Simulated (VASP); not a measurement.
# Band-edge properties of MgO, part 2 of 2

The runs below take MgO at its given cell and follow the band edges through several levels. The start is a computed cell from the Materials Project.

VASP 6.6.1, plane waves and PAW; the level of theory is named at each step.

So far. Step 10 (Bands of the strained cell, strain hydrostatic 0.5 %): The run ends at a pressure of -6.25 GPa.

### 14. Bands of the strained cell, strain along x 0.5 %

The input, INCAR:

```
SYSTEM = MgO
PREC = Accurate
ENCUT = 520
EDIFF = 1E-06
NELM = 100
ISMEAR = 0
SIGMA = 0.02
LREAL = .FALSE.
ALGO = Normal
GGA = PS
NBANDS = 16
LORBIT = 11
LWAVE = .FALSE.
LCHARG = .FALSE.
KPAR = 4
ISIF = 2
```

The input, POSCAR:

```
MgO
1.0
    2.9527110568      0.0000000000      0.0000000000
   -1.4763555284      2.5444007810      0.0000000000
    0.0000000000      0.0000000000      2.6796800000
Mg O
1 1
Direct
    0.0000000000      0.0000000000      0.0000000000
    0.3333333330      0.6666666670      0.5000000000
```

The input, KPOINTS:

```
Automatic mesh
0
Gamma
10 10 10
0 0 0
```

The input, KPOINTS_OPT:

```
Line mode
16
Line-mode
Reciprocal
  0.00000000   0.00000000   0.00000000 GAMMA
  0.66833750  -0.33416875   0.00000000 X

  0.66833750  -0.33416875   0.00000000 X
  0.50000000   0.00000000   0.00000000 S

  0.50000000   0.00000000   0.00000000 S
  0.50000000   0.00000000   0.50000000 R

  0.50000000   0.00000000   0.50000000 R
  0.66833750  -0.33416875   0.50000000 A

  0.66833750  -0.33416875   0.50000000 A
  0.00000000   0.00000000   0.50000000 Z

  0.00000000   0.00000000   0.50000000 Z
  0.00000000   0.00000000   0.00000000 GAMMA

  0.00000000   0.00000000   0.00000000 GAMMA
  0.00000000   0.50000000   0.00000000 Y

  0.00000000   0.50000000   0.00000000 Y
  0.33166250   0.33416875   0.00000000 X1

  0.33166250   0.33416875   0.00000000 X1
  0.33166250   0.33416875   0.50000000 A1

  0.33166250   0.33416875   0.50000000 A1
  0.00000000   0.50000000   0.50000000 T

  0.00000000   0.50000000   0.50000000 T
  0.00000000   0.50000000   0.00000000 Y

  0.00000000   0.00000000   0.50000000 Z
  0.00000000   0.50000000   0.50000000 T
```

The projector-augmented-wave data sets are Mg and O (PBE family, release 64).

The run is started by

```sh
$ mpirun -np 4 vasp_std
```

Run time: 7.4 s. Hardware: 4 MPI ranks of Intel Xeon 6975P-C (Granite Rapids), shared host; peak memory 0.82 GiB.

The electronic bands at the labelled points (eV, zero at the valence-band top; v1 is the highest filled band, c1 the lowest empty one):

```csv
point,v3,v2,v1,c1,c2
Γ,-0.65,-0.62,-0.40,2.87,11.67
0.47 of the way,-3.30,-1.32,-0.21,5.62,10.71
X,-3.74,-3.73,0.00,8.29,11.12
0.47 of the way,-4.58,-2.40,-0.02,7.52,10.48
S,-4.95,-1.34,-0.05,6.43,10.38
0.53 of the way,-4.18,-2.30,-1.07,6.77,9.87
R,-3.76,-3.39,-0.84,5.66,11.23
0.53 of the way,-3.66,-3.13,-1.55,5.94,11.52
A,-3.55,-2.53,-2.50,6.19,10.37
0.47 of the way,-4.36,-2.31,-0.91,6.84,11.20
Z,-5.39,-0.13,-0.11,8.08,8.89
0.47 of the way,-3.59,-0.37,-0.35,5.36,11.35
Γ,-0.65,-0.62,-0.40,2.87,11.67
0.53 of the way,-3.39,-1.07,-0.21,5.40,10.66
Y,-4.93,-1.38,-0.04,6.39,10.42
0.47 of the way,-4.65,-2.21,-0.03,7.27,10.47
X1,-3.74,-3.73,0.00,8.29,11.12
0.47 of the way,-3.25,-3.24,-1.78,7.55,11.15
A1,-3.55,-2.53,-2.50,6.19,10.37
0.47 of the way,-3.65,-3.12,-1.57,5.96,11.50
T,-3.74,-3.39,-0.87,5.70,11.15
0.47 of the way,-4.17,-2.29,-1.11,6.77,9.85
Y,-4.93,-1.38,-0.04,6.39,10.42
jump to Z,-5.39,-0.13,-0.11,8.08,8.89
0.47 of the way,-4.74,-1.76,-0.48,7.47,10.05
T,-3.74,-3.39,-0.87,5.70,11.15
```

Of the projections kept (Mg, O), the largest for each band there; the rest of the weight can lie on other orbitals:

```csv
point,v3,v2,v1,c1,c2
Γ,O 0.97,O 0.97,O 0.96,Mg 0.51,Mg 0.99
X,O 0.82,O 0.86,O 0.98,O 0.74,O 0.55
S,O 0.79,O 0.95,O 0.98,Mg 0.64,O 0.61
R,O 0.88,O 0.89,O 0.97,Mg 0.97,Mg 0.77
A,O 0.89,O 0.89,O 0.95,Mg 1.00,Mg 1.00
Z,O 0.76,O 0.99,O 0.99,Mg 0.55,O 0.70
```

The path shows an indirect gap of 2.87 eV (valence top at X, conduction bottom at Γ). The least direct gap is 3.27 eV.

### 15. Strained cell, atoms relaxed

INCAR: that of step 14 with these lines changed.

```diff
@@ -10,3 +10,3 @@
 GGA = PS
-NBANDS = 16
+NBANDS = 10
 LORBIT = 11
@@ -15,2 +15,5 @@
 KPAR = 4
+IBRION = 2
+NSW = 30
 ISIF = 2
+EDIFFG = -0.003
```

The input, POSCAR:

```
MgO
1.0
    2.9380209520      0.0000000000      0.0000000000
   -1.4690104760      2.5316787771      0.0000000000
    0.0000000000      0.0000000000      2.6796800000
Mg O
1 1
Direct
    0.0000000000      0.0000000000      0.0000000000
    0.3333333330      0.6666666670      0.5000000000
```

KPOINTS is that of step 14.

The run is started by

```sh
$ mpirun -np 4 vasp_std
```

The job ended after 3.6 s (4 MPI ranks; peak memory 0.63 GiB).

### 16. Bands of the strained cell

INCAR: that of step 15 with these lines changed.

```diff
@@ -10,3 +10,3 @@
 GGA = PS
-NBANDS = 10
+NBANDS = 16
 LORBIT = 11
@@ -15,5 +15,2 @@
 KPAR = 4
-IBRION = 2
-NSW = 30
 ISIF = 2
-EDIFFG = -0.003
```

POSCAR is that of step 15.

KPOINTS is that of step 15.

The input, KPOINTS_OPT:

```
Line mode
16
Line-mode
Reciprocal
  0.00000000   0.00000000   0.00000000 GAMMA
  0.66834592  -0.33417296   0.00000000 X

  0.66834592  -0.33417296   0.00000000 X
  0.50000000   0.00000000   0.00000000 S

  0.50000000   0.00000000   0.00000000 S
  0.50000000   0.00000000   0.50000000 R

  0.50000000   0.00000000   0.50000000 R
  0.66834592  -0.33417296   0.50000000 A

  0.66834592  -0.33417296   0.50000000 A
  0.00000000   0.00000000   0.50000000 Z

  0.00000000   0.00000000   0.50000000 Z
  0.00000000   0.00000000   0.00000000 GAMMA

  0.00000000   0.00000000   0.00000000 GAMMA
  0.00000000   0.50000000   0.00000000 Y

  0.00000000   0.50000000   0.00000000 Y
  0.33165408   0.33417296   0.00000000 X1

  0.33165408   0.33417296   0.00000000 X1
  0.33165408   0.33417296   0.50000000 A1

  0.33165408   0.33417296   0.50000000 A1
  0.00000000   0.50000000   0.50000000 T

  0.00000000   0.50000000   0.50000000 T
  0.00000000   0.50000000   0.00000000 Y

  0.00000000   0.00000000   0.50000000 Z
  0.00000000   0.50000000   0.50000000 T
```

The run is started by

```sh
$ mpirun -np 4 vasp_std
```

Elapsed: 7.6 s, on 4 MPI ranks; peak memory 0.82 GiB.

The run ends at a pressure of -3.75 GPa, with forces up to 2.3e-4 eV/Å.

### 17. Strained cell, atoms relaxed

INCAR: that of step 16 with these lines changed.

```diff
@@ -10,3 +10,3 @@
 GGA = PS
-NBANDS = 16
+NBANDS = 10
 LORBIT = 11
@@ -15,2 +15,5 @@
 KPAR = 4
+IBRION = 2
+NSW = 30
 ISIF = 2
+EDIFFG = -0.003
```

The input, POSCAR:

```
MgO
1.0
    2.9380209520      0.0000000000      0.0000000000
   -1.4690104760      2.5571227849      0.0000000000
    0.0000000000      0.0000000000      2.6796800000
Mg O
1 1
Direct
    0.0000000000      0.0000000000      0.0000000000
    0.3333333330      0.6666666670      0.5000000000
```

KPOINTS is that of step 16.

The run is started by

```sh
$ mpirun -np 4 vasp_std
```

The job ended after 3.4 s (4 MPI ranks; peak memory 0.65 GiB; 11 s of CPU time).

### 18. Bands of the strained cell

INCAR: that of step 17 with these lines changed.

```diff
@@ -10,3 +10,3 @@
 GGA = PS
-NBANDS = 10
+NBANDS = 16
 LORBIT = 11
@@ -15,5 +15,2 @@
 KPAR = 4
-IBRION = 2
-NSW = 30
 ISIF = 2
-EDIFFG = -0.003
```

POSCAR is that of step 17.

KPOINTS is that of step 17.

The input, KPOINTS_OPT:

```
Line mode
16
Line-mode
Reciprocal
  0.00000000   0.00000000   0.00000000 GAMMA
 -0.66501242   0.33250621   0.00000000 X

 -0.66501242   0.33250621   0.00000000 X
 -0.50000000   0.00000000   0.00000000 S

 -0.50000000   0.00000000   0.00000000 S
 -0.50000000   0.00000000   0.50000000 R

 -0.50000000   0.00000000   0.50000000 R
 -0.66501242   0.33250621   0.50000000 A

 -0.66501242   0.33250621   0.50000000 A
  0.00000000   0.00000000   0.50000000 Z

  0.00000000   0.00000000   0.50000000 Z
  0.00000000   0.00000000   0.00000000 GAMMA

  0.00000000   0.00000000   0.00000000 GAMMA
  0.00000000  -0.50000000   0.00000000 Y

  0.00000000  -0.50000000   0.00000000 Y
 -0.33498758  -0.33250621   0.00000000 X1

 -0.33498758  -0.33250621   0.00000000 X1
 -0.33498758  -0.33250621   0.50000000 A1

 -0.33498758  -0.33250621   0.50000000 A1
  0.00000000  -0.50000000   0.50000000 T

  0.00000000  -0.50000000   0.50000000 T
  0.00000000  -0.50000000   0.00000000 Y

  0.00000000   0.00000000   0.50000000 Z
  0.00000000  -0.50000000   0.50000000 T
```

The run is started by

```sh
$ mpirun -np 4 vasp_std
```

The job ended after 7.8 s (4 MPI ranks; peak memory 0.81 GiB).

The electronic bands at the labelled points (eV, zero at the valence-band top; v1 is the highest filled band, c1 the lowest empty one):

```csv
point,v3,v2,v1,c1,c2
Γ,-0.65,-0.62,-0.40,2.87,11.67
0.47 of the way,-3.28,-1.32,-0.21,5.60,10.69
X,-3.74,-3.73,0.00,8.29,11.11
0.47 of the way,-4.57,-2.41,-0.02,7.48,10.49
S,-4.93,-1.36,-0.05,6.40,10.40
0.53 of the way,-4.17,-2.29,-1.10,6.77,9.86
R,-3.75,-3.39,-0.86,5.69,11.18
0.53 of the way,-3.65,-3.13,-1.56,5.95,11.51
A,-3.55,-2.53,-2.50,6.19,10.37
0.47 of the way,-4.35,-2.30,-0.91,6.87,11.18
Z,-5.39,-0.13,-0.11,8.08,8.89
0.53 of the way,-3.12,-0.43,-0.40,4.96,11.57
Γ,-0.65,-0.62,-0.40,2.87,11.67
0.47 of the way,-3.01,-0.95,-0.25,5.06,10.94
Y,-4.95,-1.32,-0.05,6.45,10.37
0.47 of the way,-4.67,-2.19,-0.03,7.34,10.44
X1,-3.74,-3.73,0.00,8.29,11.11
0.47 of the way,-3.25,-3.24,-1.78,7.55,11.15
A1,-3.55,-2.53,-2.50,6.19,10.37
0.53 of the way,-3.68,-3.19,-1.40,5.87,11.84
T,-3.76,-3.40,-0.83,5.65,11.25
0.47 of the way,-4.19,-2.30,-1.06,6.77,9.88
Y,-4.95,-1.32,-0.05,6.45,10.37
jump to Z,-5.39,-0.13,-0.11,8.08,8.89
0.53 of the way,-4.58,-2.11,-0.52,7.11,10.44
T,-3.76,-3.40,-0.83,5.65,11.25
```

Of the projections kept (Mg, O), the largest for each band there; the rest of the weight can lie on other orbitals:

```csv
point,v3,v2,v1,c1,c2
Γ,O 0.97,O 0.97,O 0.96,Mg 0.51,Mg 0.99
X,O 0.82,O 0.86,O 0.98,O 0.74,O 0.55
S,O 0.79,O 0.95,O 0.98,Mg 0.65,O 0.61
R,O 0.88,O 0.89,O 0.97,Mg 0.97,Mg 0.78
A,O 0.89,O 0.89,O 0.95,Mg 1.00,Mg 1.00
Z,O 0.76,O 0.99,O 0.99,Mg 0.55,O 0.70
```

The path shows an indirect gap of 2.87 eV (valence top at X, conduction bottom at Γ). The least direct gap is 3.27 eV.

### 19. Strained cell, atoms relaxed

INCAR: that of step 18 with these lines changed.

```diff
@@ -10,3 +10,3 @@
 GGA = PS
-NBANDS = 16
+NBANDS = 10
 LORBIT = 11
@@ -15,2 +15,5 @@
 KPAR = 4
+IBRION = 2
+NSW = 30
 ISIF = 2
+EDIFFG = -0.003
```

The input, POSCAR:

```
MgO
1.0
    2.9380209520      0.0000000000      0.0000000000
   -1.4690104760      2.5444007810      0.0000000000
    0.0000000000      0.0000000000      2.6662816000
Mg O
1 1
Direct
    0.0000000000      0.0000000000      0.0000000000
    0.3333333330      0.6666666670      0.5000000000
```

KPOINTS is that of step 18.

The run is started by

```sh
$ mpirun -np 4 vasp_std
```

The job ended after 2.2 s (4 MPI ranks; peak memory 0.57 GiB).

### 20. Bands of the strained cell

INCAR: that of step 19 with these lines changed.

```diff
@@ -10,3 +10,3 @@
 GGA = PS
-NBANDS = 10
+NBANDS = 16
 LORBIT = 11
@@ -15,5 +15,2 @@
 KPAR = 4
-IBRION = 2
-NSW = 30
 ISIF = 2
-EDIFFG = -0.003
```

POSCAR is that of step 19.

KPOINTS is that of step 19.

The input, KPOINTS_OPT:

```
Line mode
16
Line-mode
Reciprocal
  0.00000000   0.00000000   0.00000000 GAMMA
  0.50000000   0.00000000   0.00000000 M

  0.50000000   0.00000000   0.00000000 M
  0.33333333   0.33333333   0.00000000 K

  0.33333333   0.33333333   0.00000000 K
  0.00000000   0.00000000   0.00000000 GAMMA

  0.00000000   0.00000000   0.00000000 GAMMA
  0.00000000   0.00000000   0.50000000 A

  0.00000000   0.00000000   0.50000000 A
  0.50000000   0.00000000   0.50000000 L

  0.50000000   0.00000000   0.50000000 L
  0.33333333   0.33333333   0.50000000 H

  0.33333333   0.33333333   0.50000000 H
  0.00000000   0.00000000   0.50000000 A

  0.50000000   0.00000000   0.50000000 L
  0.50000000   0.00000000   0.00000000 M

  0.33333333   0.33333333   0.00000000 K
  0.33333333   0.33333333   0.50000000 H
```

The run is started by

```sh
$ mpirun -np 4 vasp_std
```

It took 4.6 s on 4 MPI ranks; peak memory 0.66 GiB; 15 s of CPU time.

The run ends at a pressure of -3.58 GPa.

### 21. Strained cell, atoms relaxed

INCAR: that of step 20 with these lines changed.

```diff
@@ -10,3 +10,3 @@
 GGA = PS
-NBANDS = 16
+NBANDS = 10
 LORBIT = 11
@@ -15,2 +15,5 @@
 KPAR = 4
+IBRION = 2
+NSW = 30
 ISIF = 2
+EDIFFG = -0.003
```

POSCAR: that of step 20 with these lines changed.

```diff
@@ -4,3 +4,3 @@
    -1.4690104760      2.5444007810      0.0000000000
-    0.0000000000      0.0000000000      2.6662816000
+    0.0000000000      0.0000000000      2.6930784000
 Mg O
```

KPOINTS is that of step 20.

The run is started by

```sh
$ mpirun -np 4 vasp_std
```

The job ended after 2.2 s (4 MPI ranks; peak memory 0.57 GiB).

### 22. Bands of the strained cell

INCAR: that of step 21 with these lines changed.

```diff
@@ -10,3 +10,3 @@
 GGA = PS
-NBANDS = 10
+NBANDS = 16
 LORBIT = 11
@@ -15,5 +15,2 @@
 KPAR = 4
-IBRION = 2
-NSW = 30
 ISIF = 2
-EDIFFG = -0.003
```

POSCAR is that of step 21.

KPOINTS is that of step 21.

KPOINTS_OPT is that of step 20.

The run is started by

```sh
$ mpirun -np 4 vasp_std
```

Run time: 4.6 s. Hardware: 4 MPI ranks; peak memory 0.65 GiB.

The run ends at a pressure of -5.11 GPa.

### 23. Deformation of the gap

This step: gap under strain, PBEsol; plane waves and PAW (VASP 6.6.1).

The slopes are differences of the gaps above.

Derived from the runs above.

Linear strain along the axis, or along all three; slopes differ where strain splits an edge or moves it to another point. Gap under strain:

```csv
strain,gap at -0.5 % (eV),gap unstrained (eV),gap at +0.5 % (eV),slope under compression (eV per unit strain),slope under tension (eV per unit strain)
hydrostatic,3.032,2.92,2.811,-22.34,-21.8
along x,2.97,2.92,2.87,-10,-10.04
along y,2.97,2.92,2.87,-10,-10.04
along z,2.929,2.92,2.909,-1.84,-2.2
```

### 24. Orbitals for bands with HSE06

This step: PBE; plane waves and PAW (Mg, O) (VASP 6.6.1).

The hybrid starts from PBE orbitals, which saves many expensive cycles.

The input, INCAR:

```
SYSTEM = MgO
PREC = Accurate
ENCUT = 520
EDIFF = 1E-05
NELM = 100
ISMEAR = 0
SIGMA = 0.02
LREAL = .FALSE.
ALGO = Normal
GGA = PE
NBANDS = 10
LORBIT = 11
LWAVE = .TRUE.
LCHARG = .FALSE.
KPAR = 4
```

POSCAR: that of step 22 with these lines changed.

```diff
@@ -4,3 +4,3 @@
    -1.4690104760      2.5444007810      0.0000000000
-    0.0000000000      0.0000000000      2.6930784000
+    0.0000000000      0.0000000000      2.6796800000
 Mg O
```

The input, KPOINTS:

```
Automatic mesh
0
Gamma
6 6 6
0 0 0
```

The run is started by

```sh
$ mpirun -np 4 vasp_std
```

Run time: 1.4 s. Hardware: 4 MPI ranks; peak memory 0.51 GiB; 3.2 s of CPU time.

A gap read on the k-mesh alone can miss the band edges.

This step gave:

```yaml
electronic_steps: 11
bands: 10
irreducible_k_points: 28
free_energy_toten: -11.23 eV
fermi_energy: 3.442 eV
pressure: -0.6431 GPa
gap_on_the_k_mesh: 2.996 eV
least_direct_gap_on_the_k_mesh: 3.398 eV
```

At this level the gap is 3.00 eV on the k-mesh of the self-consistent run, which can miss the band edges.

### 25. Bands with HSE06

This step: HSE06; plane waves and PAW (Mg, O) (VASP 6.6.1).

A quarter of screened exact exchange corrects much of the semilocal gap error; its cost forces a coarser mesh.

The input, INCAR:

```
SYSTEM = MgO
PREC = Accurate
ENCUT = 520
EDIFF = 1E-06
NELM = 100
ISMEAR = 0
SIGMA = 0.02
LREAL = .FALSE.
ALGO = Normal
LHFCALC = .TRUE.
AEXX = 0.25
GGA = PE
HFSCREEN = 0.2
LASPH = .TRUE.
NBANDS = 10
PRECFOCK = Fast
LORBIT = 11
LWAVE = .FALSE.
LCHARG = .FALSE.
KPAR = 4
ISIF = 2
```

POSCAR is that of step 24.

KPOINTS is that of step 24.

KPOINTS_OPT: that of step 22 with these lines changed.

```diff
@@ -1,3 +1,3 @@
 Line mode
-16
+8
 Line-mode
```

The WAVECAR or CHGCAR of an earlier step is read.

The run is started by

```sh
$ mpirun -np 4 vasp_std
```

The job ended after 1.9 min (4 MPI ranks; peak memory 1 GiB).

Numbers from this step:

```
electronic steps                  : 9
free energy (TOTEN)               : -13.48 eV
Fermi energy                      : 2.298 eV
pressure                          : -6.042 GPa
least gap on mesh and path        : 4.572 eV
least direct gap on mesh and path : 5.002 eV
```

Electronic bands along the path, in eV, zero at the valence-band top; v1 is the highest filled band, c1 the lowest empty one:

```csv
point,v3,v2,v1,c1,c2
Γ,-0.63,-0.63,-0.43,4.57,13.70
0.57 of the way,-3.76,-1.13,-0.20,7.41,12.63
M,-5.20,-1.42,-0.05,8.29,12.64
0.43 of the way,-4.94,-2.17,-0.03,9.10,12.67
K,-3.93,-3.89,0.00,10.30,13.40
0.57 of the way,-3.15,-1.24,-0.25,7.13,12.96
Γ,-0.63,-0.63,-0.43,4.57,13.70
0.57 of the way,-4.03,-0.31,-0.31,7.44,13.35
A,-5.69,-0.09,-0.09,10.09,10.97
0.43 of the way,-5.10,-1.65,-0.42,9.58,11.96
L,-4.00,-3.61,-0.89,7.46,13.27
0.43 of the way,-3.93,-3.42,-1.40,7.66,14.07
H,-3.79,-2.69,-2.64,8.00,12.34
0.43 of the way,-4.49,-2.59,-1.07,8.54,13.74
A,-5.69,-0.09,-0.09,10.09,10.97
jump to L,-4.00,-3.61,-0.89,7.46,13.27
0.43 of the way,-4.31,-2.66,-1.10,8.54,11.97
M,-5.20,-1.42,-0.05,8.29,12.64
jump to K,-3.93,-3.89,0.00,10.30,13.40
0.43 of the way,-3.49,-3.46,-1.67,9.60,13.40
H,-3.79,-2.69,-2.64,8.00,12.34
```

Of the projections kept (Mg, O), the largest for each band there; the rest of the weight can lie on other orbitals:

```csv
point,v3,v2,v1,c1,c2
Γ,O 0.96,O 0.96,O 0.96,Mg 0.53,Mg 0.99
M,O 0.80,O 0.95,O 0.98,Mg 0.67,O 0.58
K,O 0.81,O 0.89,O 0.98,O 0.71,O 0.52
Γ,O 0.96,O 0.96,O 0.96,Mg 0.53,Mg 0.99
A,O 0.77,O 0.99,O 0.99,Mg 0.56,O 0.67
L,O 0.88,O 0.90,O 0.97,Mg 0.98,Mg 0.79
```

At this level the gap is 4.57 eV.

The path shows an indirect gap of 4.57 eV (valence top at K, conduction bottom at Γ). The least direct gap is 5.00 eV.

### 26. Results

| Property | Result |
| --- | --- |
| gap, PBEsol | 2.92 eV |
| gap, HSE06 without spin-orbit coupling | 4.57 eV |
| electron masses, over edge bands and x, y, z | 0.28 to 0.30 electron masses |
| hole masses, over edge bands and x, y, z | 0.46 to 12 electron masses |
| mean electronic dielectric constant | 3.44 |

What this shows: In this P-6m2 structure, which need not be the stable phase, the PBEsol gap is 2.92 eV and indirect; the smallest direct gap is 3.33 eV. HSE06, on a coarser mesh, gives 4.57 eV, 1.65 eV more. The two step lengths give masses within 0 % of each other, so the edges are near parabolic along x, y and z; other directions were not tested. Stretching all axes by 0.5 % moves the gap by -109 meV. Where a small direct gap sets a mass, a semilocal functional that makes the gap too small makes the mass too light; phonons, excitons and temperature are left out.

[Lines on the potential files, build, host, timing and source positions are cut from VASP's logs without a mark.]

[Logs are printed without paths, hosts, clocks, repeated set-up lines and the standing remarks that a program may print on its own settings, such as how far it seeks lower states.]

[Hosts, paths, dates, database ids (printed as entryN), source tags and the programs' standing remarks are cut or masked in the printed files.]

[In band tables of VASP the shares of atoms and orbitals are scaled to a sum of 1 inside the atoms' spheres.]
